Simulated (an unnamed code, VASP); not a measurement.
## GaP: VASP beside the unnamed code

One calculation is typed for both programs; each brings its own data sets and cutoff. How far apart do they land?

Program: the unnamed code. Level of theory: plane waves, with VASP 6.6.1 beside it; band structure at LDA. Results are calculated unless marked as measured.

## Step 1: The structure

Symmetry: P6_3mc, No. 186, hexagonal system. Conventional cell: a = 3.842 Å, b = 3.842 Å, c = 6.333 Å, α = 90.00°, β = 90.00°, γ = 120.00°. Nearest to Ga lie 4 P at 2.36 to 2.37 Å. Nearest to P lie 4 Ga at 2.36 to 2.37 Å. Farther neighbours are not listed.

As a file:

```cif
data_structure
_symmetry_space_group_name_H-M 'P 1'
_symmetry_Int_Tables_number 1
_cell_length_a 3.8417
_cell_length_b 3.8417
_cell_length_c 6.3329
_cell_angle_alpha 90.000
_cell_angle_beta 90.000
_cell_angle_gamma 120.000
_cell_volume 80.94
loop_
_atom_site_label
_atom_site_type_symbol
_atom_site_fract_x
_atom_site_fract_y
_atom_site_fract_z
_atom_site_occupancy
Ga1 Ga 0.33333 0.66667 0.00005 1
Ga2 Ga 0.66667 0.33333 0.50005 1
P3 P 0.33333 0.66667 0.37395 1
P4 P 0.66667 0.33333 0.87395 1
```

## Step 2: unnamed code: band structure, LDA

The unnamed code runs on its default PAW (the set named soft_2) files.

Levels along a path test the potential and the projectors away from the mesh points.

Input file input.yaml:

```yaml
crystal:
  lattice:
    - [3.8417188846, 0.0, 0.0]
    - [-1.9208594423, 3.3270261483, 0.0]
    - [0.0, 0.0, 6.33293273]
  atoms:
    - { symbol: Ga, position: [0.3333333333, 0.6666666667, 5.449e-05] }
    - { symbol: Ga, position: [0.6666666667, 0.3333333333, 0.50005449] }
    - { symbol: P, position: [0.3333333333, 0.6666666667, 0.37394551] }
    - { symbol: P, position: [0.6666666667, 0.3333333333, 0.87394551] }
hamiltonian:
  xc: lda
  pseudopotentials: { kind: paw }
kpoints:
  mp_grid: { grid: [6, 6, 4] }
  band_path:
    path:
      - [0.0, 0.0, 0.0]
      - [0.13636, 0.0, 0.0]
      - [0.31818, 0.0, 0.0]
      - [0.5, 0.0, 0.0]
      - [0.4697, 0.06061, 0.0]
      - [0.40909, 0.18182, 0.0]
      - [0.34848, 0.30303, 0.0]
      - [0.30303, 0.30303, 0.0]
      - [0.18182, 0.18182, 0.0]
      - [0.06061, 0.06061, 0.0]
      - [0.0, 0.0, 0.0]
      - [0.0, 0.0, 0.18182]
      - [0.0, 0.0, 0.36364]
      - [0.0, 0.0, 0.5]
      - [0.13636, 0.0, 0.5]
      - [0.31818, 0.0, 0.5]
      - [0.5, 0.0, 0.5]
      - [0.4697, 0.06061, 0.5]
      - [0.40909, 0.18182, 0.5]
      - [0.34848, 0.30303, 0.5]
      - [0.30303, 0.30303, 0.5]
      - [0.18182, 0.18182, 0.5]
      - [0.06061, 0.06061, 0.5]
      - [0.5, 0.0, 0.5]
      - [0.5, 0.0, 0.31818]
      - [0.5, 0.0, 0.13636]
      - [0.5, 0.0, 0.0]
      - [0.33333, 0.33333, 0.13636]
      - [0.33333, 0.33333, 0.31818]
      - [0.33333, 0.33333, 0.5]
    npoints: 1
scf:
  occupations: { method: gaussian, width: 0.01 }
  n_extra_bands: 8
output:
  forces: true
  stress: true
  eigenvalues: true
```

Run with:

```console
> dft run input.yaml --threads 2 --pin off --max-ram 4608MiB --backend cpu --events-out ev --progress --plain --runs-dir out
```

Numbers of over 12 decimals in the logs are rounded to 6 here.

Log:

```text
scf.n_extra_bands = 8 over 18 filled bands (N_el = 36.0): the run solves 26 bands
Engine: dft, aarch64-unknown-linux-gnu
Pseudopotentials: kind: paw
Pseudopotential: Ga, paw, valence charge 13, recommended cutoff 420 eV (normal), Ga.paw
Pseudopotential: P, paw, valence charge 5, recommended cutoff 420 eV (normal), P.paw
Functional definition: SPW92
  exchange = slater_x
  correlation = pw_c
Crystal: 4 atoms, lattice volume = 80.944 Å³
Basis set: ecut = 420 eV, 1581 PW (Γ)
Bands: 26, of which v1, the nominal top of the filled ones, is band 18 counted from 1 (17 counted from 0)
Symmetry: 12 space group operations
Space group: P63mc (ITA 186), of the structure as read, at distance tolerance 4.3e-5 Å
k-points: 21 of 144 (time reversal used)
Non-local potential: Ga, projectors of the file, l = 0: 2, l = 1: 2, l = 2: 3, l = 3: 1
Non-local potential: P, projectors of the file, l = 0: 2, l = 1: 2, l = 2: 2
PAW form: soft (Blöchl's): semilocal exchange-correlation on the pseudo side does not see the compensation charge
PAW frozen core: Ga, regenerated for the run's functional, and the local potential with it (the file was generated under x = pbe(κ = 0.804, μ = 0.219515), c = pbe(β = 0.066725))
PAW frozen core: P, regenerated for the run's functional, and the local potential with it (the file was generated under x = pbe(κ = 0.804, μ = 0.219515), c = pbe(β = 0.066725))
PAW one-centre angular grid: Ga, 590 points (default); XC on 64 Gauss nodes
PAW one-centre angular grid: P, 110 points (default); XC on 64 Gauss nodes
Initial density: superposition of atomic densities (neutral atoms: chi_scale 0, normalization atom), corrected by the library's trained network
Initial wavefunctions: pseudopotential atomic-orbital guess
Functional: x = slater, c = lda
SCF iter   1: F=—  HF=-8867.471663 eV  |F-HF|=—  |Δ(HF+E_count)|=         —  Δρ=6.07e-3  dr2=3.09e-2  ethr=1.77e-3  ⟨swp⟩=6.5  Hψ=2763  notcnv=0
preconditioner: auto → Resta (q_TF=auto, 2.384 Å⁻¹)  ε∞=3.5  [insulator: Δε(μ)=1.144 eV  Ē_g=15.516 eV  σ=0.010 eV  W_gap=1.00  n_scr=22 (ndim 8)  ℏωp=24.8 eV  f_vac=0.022  D(μ)=0.00/eV (n_scr^D=0)  ε∞_Penn≈3.5]
SCF iter   2: F=—  HF=-8867.460615 eV  |F-HF|=—  |Δ(HF+E_count)|=   1.10e-2  Δρ=3.29e-3  dr2=5.74e-3  ethr=8.59e-5  ⟨swp⟩=2.4  Hψ=946  notcnv=0  defer=48
SCF iter   3: F=—  HF=-8867.459624 eV  |F-HF|=—  |Δ(HF+E_count)|=   9.91e-4  Δρ=1.05e-3  dr2=6.83e-4  ethr=1.60e-5  ⟨swp⟩=2.9  Hψ=1067  notcnv=0  defer=48
SCF iter   4: F=—  HF=-8867.458983 eV  |F-HF|=—  |Δ(HF+E_count)|=   6.41e-4  Δρ=3.56e-4  dr2=8.12e-5  ethr=1.90e-6  ⟨swp⟩=2.0  Hψ=996  notcnv=0  defer=48
SCF iter   5: F=—  HF=-8867.458980 eV  |F-HF|=—  |Δ(HF+E_count)|=   2.28e-6  Δρ=8.51e-5  dr2=6.80e-6  ethr=2.26e-7  ⟨swp⟩=2.0  Hψ=765  notcnv=0  defer=48
SCF iter   6: F=—  HF=-8867.458980 eV  |F-HF|=—  |Δ(HF+E_count)|=   7.15e-7  Δρ=1.90e-5  dr2=3.24e-7  ethr=1.89e-8  ⟨swp⟩=2.1  Hψ=873  notcnv=0  defer=48
SCF iter   7: F=-8867.458980 eV  HF=-8867.458980 eV  |F-HF|=3.44e-9  |Δ(HF+E_count)|=   1.10e-7  Δρ=2.99e-6  dr2=6.35e-9  ethr=2.78e-10  ⟨swp⟩=10.2  Hψ=2560  notcnv=0
SCF 1 converged in 7 iterations: F = -8867.458980 eV  dr2 = 6.35e-9
  greatest PAW one-centre occupation: 0.994 electrons in one spin orbital (limit 2), on the Ga atom at site 0 (counted from 0), in its partial waves of l = 2
NSCF: frozen V_eff on 30 k-points
SCF converged after 7 iterations
Free energy (F): -8867.458980 eV
Harris-Foulkes:  -8867.458980 eV  (|F-HF|=3.44e-9)
Internal energy: -8867.458980 eV  (E = F + TS)
E sigma→0 (E₀):  -8867.458980 eV
Fermi energy:    7.543833 eV
--- Per-component energies (eV) ---
  E_band       = -128.878611
  E_kinetic    = 373.390352
  E_local      = -4416.678537  (includes V_loc(G=0)·N_el)
  E_nonlocal   = 924.117749
  E_hartree    = 2037.264731
  E_xc         = -260.183826
  E_vxc        = -239.259212  (∫ρ·V_xc dr)
  E_paw        = -4906.124528  (= ΣΔE_a)
  E_vpaw       = -844.981725  (= ΣTr[D̂ρ^β])
  E_aug_tail   = -0.000226  (compensation charges beyond the density's cutoff)
  E_ewald      = -2622.936358
  E_core_change = 3.691663  (= ΣΔE_core)
  E_smearing   = -0.000000  (= −TS)
  E_closure    = 0.000000  (closes the sum)
  Σ components = -8867.458980   (vs F -8867.458980, Δ=0.00e0)
--- Forces (eV/Å), atoms counted from 1 ---
  atom   1  Ga    -0.00000000    -0.00000000    -0.00668337
  atom   2  Ga     0.00000000     0.00000000    -0.00668337
  atom   3  P      0.00000000    -0.00000000     0.00668446
  atom   4  P      0.00000000     0.00000000     0.00668446
  max |Σ_I F_I| component: 2.18e-6 eV/Å
--- Stress (GPa, compression-positive) ---
       -2.705084       0.000000       0.000000
       -0.000000      -2.705084      -0.000000
        0.000000       0.000000      -2.837240
  P = ⅓ Tr σ = -2.7491 GPa (-27.491 kbar)
--- Band table (eV; the first three rows and the last of 21) ---
  k-point 0: bands = [... 14 lower, 5.6906, 6.7594, 6.9476, 6.9476, 8.1400, 8.5687, 10.4863, 10.4863, ... 4 higher]
  k-point 1: bands = [... 14 lower, 5.8383, 5.8383, 6.7128, 6.7128, 8.3420, 9.4725, 10.7031, 10.7031, ... 4 higher]
  k-point 2: bands = [... 14 lower, 6.2349, 6.2349, 6.2349, 6.2349, 8.9163, 8.9163, 11.2658, 11.2658, ... 4 higher]
  k-point 20: bands = [... 14 lower, 2.9255, 2.9255, 5.1836, 5.1836, 9.2830, 9.2830, 11.6101, 11.6101, ... 4 higher]
```

Elapsed: 6.4 s, on 2 threads of Arm Neoverse N1, shared host; peak memory 0.31 GiB; 13 s of CPU time.

## Step 3: VASP: band structure, LDA

The same cell, functional (in two slightly different forms), mesh and smearing now go to VASP, with its own data sets and cutoff.

Lines of VASP's logs that name or quote its potential files are left out.

Input file INCAR:

```
SYSTEM = GaP
PREC = Accurate
ENCUT = 430
EDIFF = 1E-08
NELM = 100
ISMEAR = 0
SIGMA = 0.01
LREAL = .FALSE.
ALGO = Normal
GGA = CA
NBANDS = 24
LORBIT = 11
LWAVE = .TRUE.
LCHARG = .FALSE.
KPAR = 4
```

Input file POSCAR:

```
GaP
1.0
    3.8417188846      0.0000000000      0.0000000000
   -1.9208594423      3.3270261483      0.0000000000
    0.0000000000      0.0000000000      6.3329327300
Ga P
2 2
Direct
    0.3333333333      0.6666666667      0.0000544900
    0.6666666667      0.3333333333      0.5000544900
    0.3333333333      0.6666666667      0.3739455100
    0.6666666667      0.3333333333      0.8739455100
```

Input file KPOINTS:

```
Automatic mesh
0
Gamma
6 6 4
0 0 0
```

Input file KPOINTS_OPT:

```
Line mode
12
Line-mode
Reciprocal
  0.00000000   0.00000000   0.00000000 GAMMA
  0.50000000   0.00000000   0.00000000 M

  0.50000000   0.00000000   0.00000000 M
  0.33333333   0.33333333   0.00000000 K

  0.33333333   0.33333333   0.00000000 K
  0.00000000   0.00000000   0.00000000 GAMMA

  0.00000000   0.00000000   0.00000000 GAMMA
  0.00000000   0.00000000   0.50000000 A

  0.00000000   0.00000000   0.50000000 A
  0.50000000   0.00000000   0.50000000 L

  0.50000000   0.00000000   0.50000000 L
  0.33333333   0.33333333   0.50000000 H

  0.33333333   0.33333333   0.50000000 H
  0.00000000   0.00000000   0.50000000 A

  0.50000000   0.00000000   0.50000000 L
  0.50000000   0.00000000   0.00000000 M

  0.33333333   0.33333333   0.00000000 K
  0.33333333   0.33333333   0.50000000 H
```

PAW data sets: Ga_d_GW and P_GW (LDA family, release 64).

Run with:

```console
> mpirun -np 4 vasp_std
```

Log:

```text
[banner, memory and clock lines left out]
running    4 mpi-ranks, on    1 nodes
 distrk:  each k-point on    1 cores,    4 groups
 distr:  one band on    1 cores,    1 groups

 POSCAR found type information on POSCAR GaP
 POSCAR found :  2 types and       4 ions
 LDA part: xc-table for (Slater(with rela. corr.)+CA(PZ))
 , standard interpolation
 POSCAR, INCAR and KPOINTS ok, starting setup
 FFT: planning ... GRIDC
 FFT: planning ... GRID_SOFT
 FFT: planning ... GRID
 WAVECAR not read
 entering main loop
       N       E                     dE             d eps       ncg     rms          rms(c)
DAV:   1     0.319047764048E+03    0.31905E+03   -0.16651E+04  1008   0.172E+03
DAV:   2     0.128203619810E+02   -0.30623E+03   -0.30005E+03  1160   0.449E+02
DAV:   3    -0.198069269447E+02   -0.32627E+02   -0.32256E+02  1312   0.204E+02
DAV:   4    -0.214059652165E+02   -0.15990E+01   -0.15979E+01  1488   0.474E+01
DAV:   5    -0.214803094710E+02   -0.74344E-01   -0.74339E-01  1768   0.829E+00    0.677E+00
DAV:   6    -0.209259208656E+02    0.55439E+00   -0.11414E+00  1496   0.182E+01    0.376E+00
DAV:   7    -0.208272486255E+02    0.98672E-01   -0.33368E-01  1392   0.379E+00    0.122E+00
DAV:   8    -0.208183686771E+02    0.88799E-02   -0.20309E-02  1576   0.121E+00    0.148E-01
DAV:   9    -0.208182657066E+02    0.10297E-03   -0.21991E-03  1512   0.536E-01    0.426E-02
DAV:  10    -0.208183109599E+02   -0.45253E-04   -0.95909E-05  1568   0.767E-02    0.773E-03
DAV:  11    -0.208183134238E+02   -0.24640E-05   -0.54650E-06  1576   0.243E-02    0.284E-03
DAV:  12    -0.208183136105E+02   -0.18663E-06   -0.88433E-07  1696   0.777E-03    0.688E-04
DAV:  13    -0.208183135976E+02    0.12894E-07   -0.14547E-07  1496   0.482E-03    0.303E-04
DAV:  14    -0.208183135970E+02    0.53296E-09   -0.12127E-08   944   0.118E-03
   1 F= -.20818314E+02 E0= -.20818314E+02  d E =-.730376E-17
 Start KPOINTS_OPT (optional k-point list driver)
k-point batch [1-21\108]
       N       E                     dE             ncg
DAV:   1     0.247568149224E+04   -0.13968E+05     1008
DAV:   2    -0.394582217760E+04   -0.64215E+04     1136
DAV:   3    -0.468066950048E+04   -0.73485E+03     1328
DAV:   4    -0.471617035653E+04   -0.35501E+02     1424
DAV:   5    -0.471804339345E+04   -0.18730E+01     1704
DAV:   6    -0.471808722323E+04   -0.43830E-01     1664
DAV:   7    -0.471808821433E+04   -0.99110E-03     1704
DAV:   8    -0.471808825084E+04   -0.36510E-04     1568
DAV:   9    -0.471808825310E+04   -0.22651E-05     1712
DAV:  10    -0.471808825323E+04   -0.12720E-06     1224
DAV:  11    -0.471808825324E+04   -0.83846E-08     1024
[...]
k-point batch [106-108\108]
       N       E                     dE             ncg
DAV:   1     0.202544368159E+05   -0.30577E+04      144
DAV:   2     0.193506735997E+05   -0.90376E+03      168
DAV:   3     0.192589831525E+05   -0.91690E+02      192
DAV:   4     0.192547542884E+05   -0.42289E+01      208
DAV:   5     0.192544065942E+05   -0.34769E+00      280
DAV:   6     0.192544046862E+05   -0.19080E-02      232
DAV:   7     0.192544046279E+05   -0.58243E-04      240
DAV:   8     0.192544046252E+05   -0.26751E-05      240
DAV:   9     0.192544046251E+05   -0.10275E-06      216
DAV:  10     0.192544046251E+05   -0.60172E-08      176
 writing wavefunctions
```

OUTCAR, selected parts (step 3):

```text
ion  position               nearest neighbor table
   1  0.333  0.667  0.000-   4 2.36   4 2.36   4 2.36   3 2.37
   2  0.667  0.333  0.500-   3 2.36   3 2.36   3 2.36   4 2.37
   3  0.333  0.667  0.374-   2 2.36   2 2.36   2 2.36   1 2.37
   4  0.667  0.333  0.874-   1 2.36   1 2.36   1 2.36   2 2.37

  LATTYP: Found a hexagonal cell.
 ALAT       =     3.8417188846
 C/A-ratio  =     1.6484633364

 Subroutine GETGRP returns: Found 12 space group operations
 (whereof  6 operations were pure point group operations)

The static configuration has the point symmetry C_3v.
 The point group associated with its full space group is C_6v.

 Found     21 irreducible k-points:

   k-points           NKPTS =     21   k-points in BZ     NKDIM =     21   number of bands    NBANDS=     24

   dimension x,y,z NGX =    28 NGY =   28 NGZ =   48
   dimension x,y,z NGXF=    56 NGYF=   56 NGZF=   96

   ENCUT  =  430.0 eV  31.60 Ry    5.62 a.u.   6.50  6.50 10.71*2*pi/ulx,y,z

   NELECT =      36.0000    total number of electrons

 k-points in reciprocal lattice and weights: Automatic mesh
   0.00000000  0.00000000  0.00000000       0.007
   0.16666667  0.00000000  0.00000000       0.042
   0.33333333  0.00000000  0.00000000       0.042
   0.50000000  0.00000000  0.00000000       0.021
   0.16666667  0.16666667  0.00000000       0.042
   0.33333333  0.16666667  0.00000000       0.083
   0.33333333  0.33333333  0.00000000       0.014
   0.00000000  0.00000000  0.25000000       0.014
   0.16666667  0.00000000  0.25000000       0.083
[...]
0.33333333  0.16666667  0.50000000       0.083
   0.33333333  0.33333333  0.50000000       0.014

 average (electrostatic) potential at core
       1 -66.8940       2 -66.8940       3 -75.1839       4 -75.1839

 E-fermi :   4.3244

 k-point     1 :       0.0000    0.0000    0.0000
  band No.  band energies     occupation
    ...
     14       3.0125      2.00000
     15       3.0125      2.00000
     16       4.0813      2.00000
     17       4.2696      2.00000
     18       4.2696      2.00000
     19       5.4772      0.00000
     20       5.9183      0.00000
     21       7.8083      0.00000
     22       7.8083      0.00000
     23       8.1850      0.00000
    ...

 k-point     2 :       0.1667    0.0000    0.0000
  band No.  band energies     occupation
    ...
     14       1.2249      2.00000
     15       2.3191      2.00000
     16       2.5012      2.00000
     17       3.6929      2.00000
     18       3.9107      2.00000
     19       6.3720      0.00000
     20       6.9570      0.00000
     21       8.1011      0.00000
     22       8.4132      0.00000
     23       8.6052      0.00000
    ...

 k-point     3 :       0.3333    0.0000    0.0000
  band No.  band energies     occupation
    ...
     14      -0.2698      2.00000
     15      -0.0182      2.00000
     16       1.7779      2.00000
     17       2.5911      2.00000
     18       3.3035      2.00000
     19       5.8808      0.00000
     20       7.1630      0.00000
     21       8.2326      0.00000
     22       8.8564      0.00000
     23       9.1134      0.00000
    ...

  Total       -1.3675530     -1.3675530     -1.4344739      0.0000000      0.0000000      0.0000000
  in kB      -27.0687424    -27.0687424    -28.3933452      0.0000000      0.0000000      0.0000000
  external PRESSURE =     -27.5102766 kB  Pullay stress =       0.0000000 kB

  energy-cutoff  :      430.00
  volume of cell :       80.94
      direct lattice vectors                 reciprocal lattice vectors
     3.841718885  0.000000000  0.000000000     0.260300150  0.150284361  0.000000000
    -1.920859442  3.327026148  0.000000000     0.000000000  0.300568723  0.000000000
     0.000000000  0.000000000  6.332932730     0.000000000  0.000000000  0.157904725

 POSITION                                       TOTAL-FORCE (eV/Angst)
 -----------------------------------------------------------------------------------
     -0.00000      2.21802      0.00035        -0.000000     -0.000000     -0.005292
      1.92086      1.10901      3.16681         0.000000      0.000000     -0.005292
     -0.00000      2.21802      2.36817        -0.000000      0.000000      0.005292
      1.92086      1.10901      5.53464         0.000000      0.000000      0.005292
 -----------------------------------------------------------------------------------
    total drift:                                0.000000      0.000001     -0.000121

  FREE ENERGIE OF THE ION-ELECTRON SYSTEM (eV)
  ---------------------------------------------------
  free  energy   TOTEN  =       -20.8183135970 eV

  energy  without entropy=      -20.8183135970  energy(sigma->0) =      -20.81831360

 total charge
# of ion       s       p       d       tot
------------------------------------------
    1        0.867   0.859   9.962  11.688
    2        0.867   0.859   9.962  11.688
    3        1.124   1.711   0.047   2.883
    4        1.124   1.711   0.047   2.883
--------------------------------------------------
tot          3.983   5.140  20.018  29.141

[... 3 further parts left out ...]
```

The run ends at a pressure of -2.75 GPa, with forces up to 0.0053 eV/Å.

## Step 4: Differences

Known differences besides the PAW data sets themselves: the two LDA forms differ slightly; the cutoff is 420 eV in the unnamed code and 430 eV in VASP; the unnamed code makes its cores anew for this functional, VASP keeps those of its LDA data sets. Total energies have different zeros and are not compared.

The two programs side by side:

```csv
quantity,unnamed code,VASP,difference
gap over the path points (eV),1.192,1.208,-0.015
```

Levels at points of the path, from each program's valence-band top (eV; 4 filled, then empty):

```csv
k (reciprocal lattice),unnamed code,VASP
0.000 0.000 0.000,-1.26 -0.19 0.00 0.00 1.19 1.62 3.54,-1.26 -0.19 0.00 0.00 1.21 1.65 3.54
0.136 0.000 0.000,-1.63 -1.50 -0.44 -0.25 2.08 2.50 3.57,-1.63 -1.49 -0.44 -0.25 2.09 2.52 3.57
0.318 0.000 0.000,-4.13 -2.44 -1.56 -0.92 1.65 2.90 4.01,-4.12 -2.44 -1.56 -0.92 1.65 2.91 4.01
0.500 0.000 0.000,-4.26 -2.78 -2.52 -1.22 1.37 2.72 3.68,-4.26 -2.78 -2.52 -1.22 1.37 2.73 3.68
0.470 0.061 0.000,-4.25 -2.95 -2.54 -1.41 1.65 2.97 3.44,-4.25 -2.95 -2.54 -1.41 1.65 2.98 3.44
0.409 0.182 0.000,-4.33 -3.54 -2.67 -2.32 2.56 3.30 4.16,-4.33 -3.54 -2.67 -2.32 2.55 3.30 4.17
0.348 0.303 0.000,-4.73 -3.30 -3.04 -2.89 2.08 4.81 4.85,-4.73 -3.30 -3.04 -2.89 2.07 4.83 4.86
0.303 0.303 0.000,-4.66 -3.46 -2.87 -2.83 2.13 4.66 4.85,-4.67 -3.46 -2.87 -2.83 2.13 4.67 4.87
0.182 0.182 0.000,-4.02 -3.13 -1.52 -1.40 3.18 3.30 3.98,-4.01 -3.13 -1.52 -1.40 3.18 3.31 3.99
0.061 0.061 0.000,-1.54 -1.00 -0.33 -0.18 1.98 2.27 3.37,-1.54 -0.99 -0.33 -0.18 2.00 2.29 3.37
```

Among the levels compared (up to four filled and three empty ones at each point), filled levels agree within 9 meV and empty ones within 28 meV.

## Step 5: What moves the difference

An all-electron run, which needs no data sets, serves as referee.

```csv
run,difference in gap over the path points (eV)
as above,-0.015
The unnamed code's all-electron LAPW method,-0.017
```

The further unnamed-code run took 47 s on 2 threads of Arm Neoverse N1, shared host.

## Step 6: What came out

```yaml
difference_in_gap_over_the_path_points_band_structure_lda: -0.015 eV
```

The difference in gap over the path points is -0.015 eV (band structure, LDA), within the 0.08 eV picked in this series as the mark of a large difference. For band structure, LDA: no further run halves the difference in gap over the path points; only the unnamed code's side was varied. The all-electron run, which needs no data set, lies 0.017 eV from VASP and 0.0015 eV from the unnamed code's PAW result, so it sides with the unnamed code. 1 further run on this material is not shown. How closely two codes agree says nothing of how well the functional describes the real material.

[Lines on the potential files, build, host, timing and source positions are cut from VASP's logs without a mark.]

[Logs are printed without paths, hosts, clocks, repeated set-up lines and the standing remarks that a program may print on its own settings, such as how far it seeks lower states.]

[Hosts, paths, dates, database ids (printed as entryN), source tags and the programs' standing remarks are cut or masked in the printed files.]
